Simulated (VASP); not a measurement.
ZrZn:

```
Zr Zn
1.0
     3.33600    0.00000    0.00000
     0.00000    3.33600    0.00000
     0.00000    0.00000    3.33600
Zr Zn
1 1
Direct
  0.50000 0.50000 0.50000
  0.00000 0.00000 0.00000
```

- Program: VASP 6.6.1
- Task: relaxation of cell and atoms
- Functional: PBEsol
- Potentials or basis: VASP PAW PBE potentials, release 64 (Zr_sv, Zn)
- Cutoff: 600 eV
- k mesh: 12 × 12 × 12
- Occupations: gaussian, width 0.1 eV
- Spin: no spin polarisation

At the start: pressure -4.1 GPa; volume 18.56 Å³/atom.

Where does the relaxation end?

Over 3 steps the energy falls by 9.0 meV/atom and the volume is 17.88 Å³/atom (-3.7 %); space group Pm-3m (No. 221, to 0.05 Å).

Step by step:
```
step  energy change (eV)  largest force (eV/Å)  pressure (GPa)  volume (Å³)
   1              0.0000                0.0000           -4.08        37.13
   2             -0.0045                0.0000            4.03        34.65
   3             -0.0181                0.0000           -0.01        35.76
```

Final structure:
```
Zr Zn
1.0
     3.29465    0.00000    0.00000
     0.00000    3.29465    0.00000
     0.00000    0.00000    3.29465
Zr Zn
1 1
Direct
  0.50000 0.50000 0.50000
  0.00000 0.00000 0.00000
```

Caveat: the PAW data sets were made with another functional, which shifts forces and pressure a little.

Cost: the PBEsol cell relaxation behind this (2 atoms in its input) needed 5.2 min of wall time on one MPI rank of Intel Xeon Platinum 8375C (Ice Lake). Launch command: `mpirun -np 1 vasp_std > vasp.out`. The host was shared with other jobs.
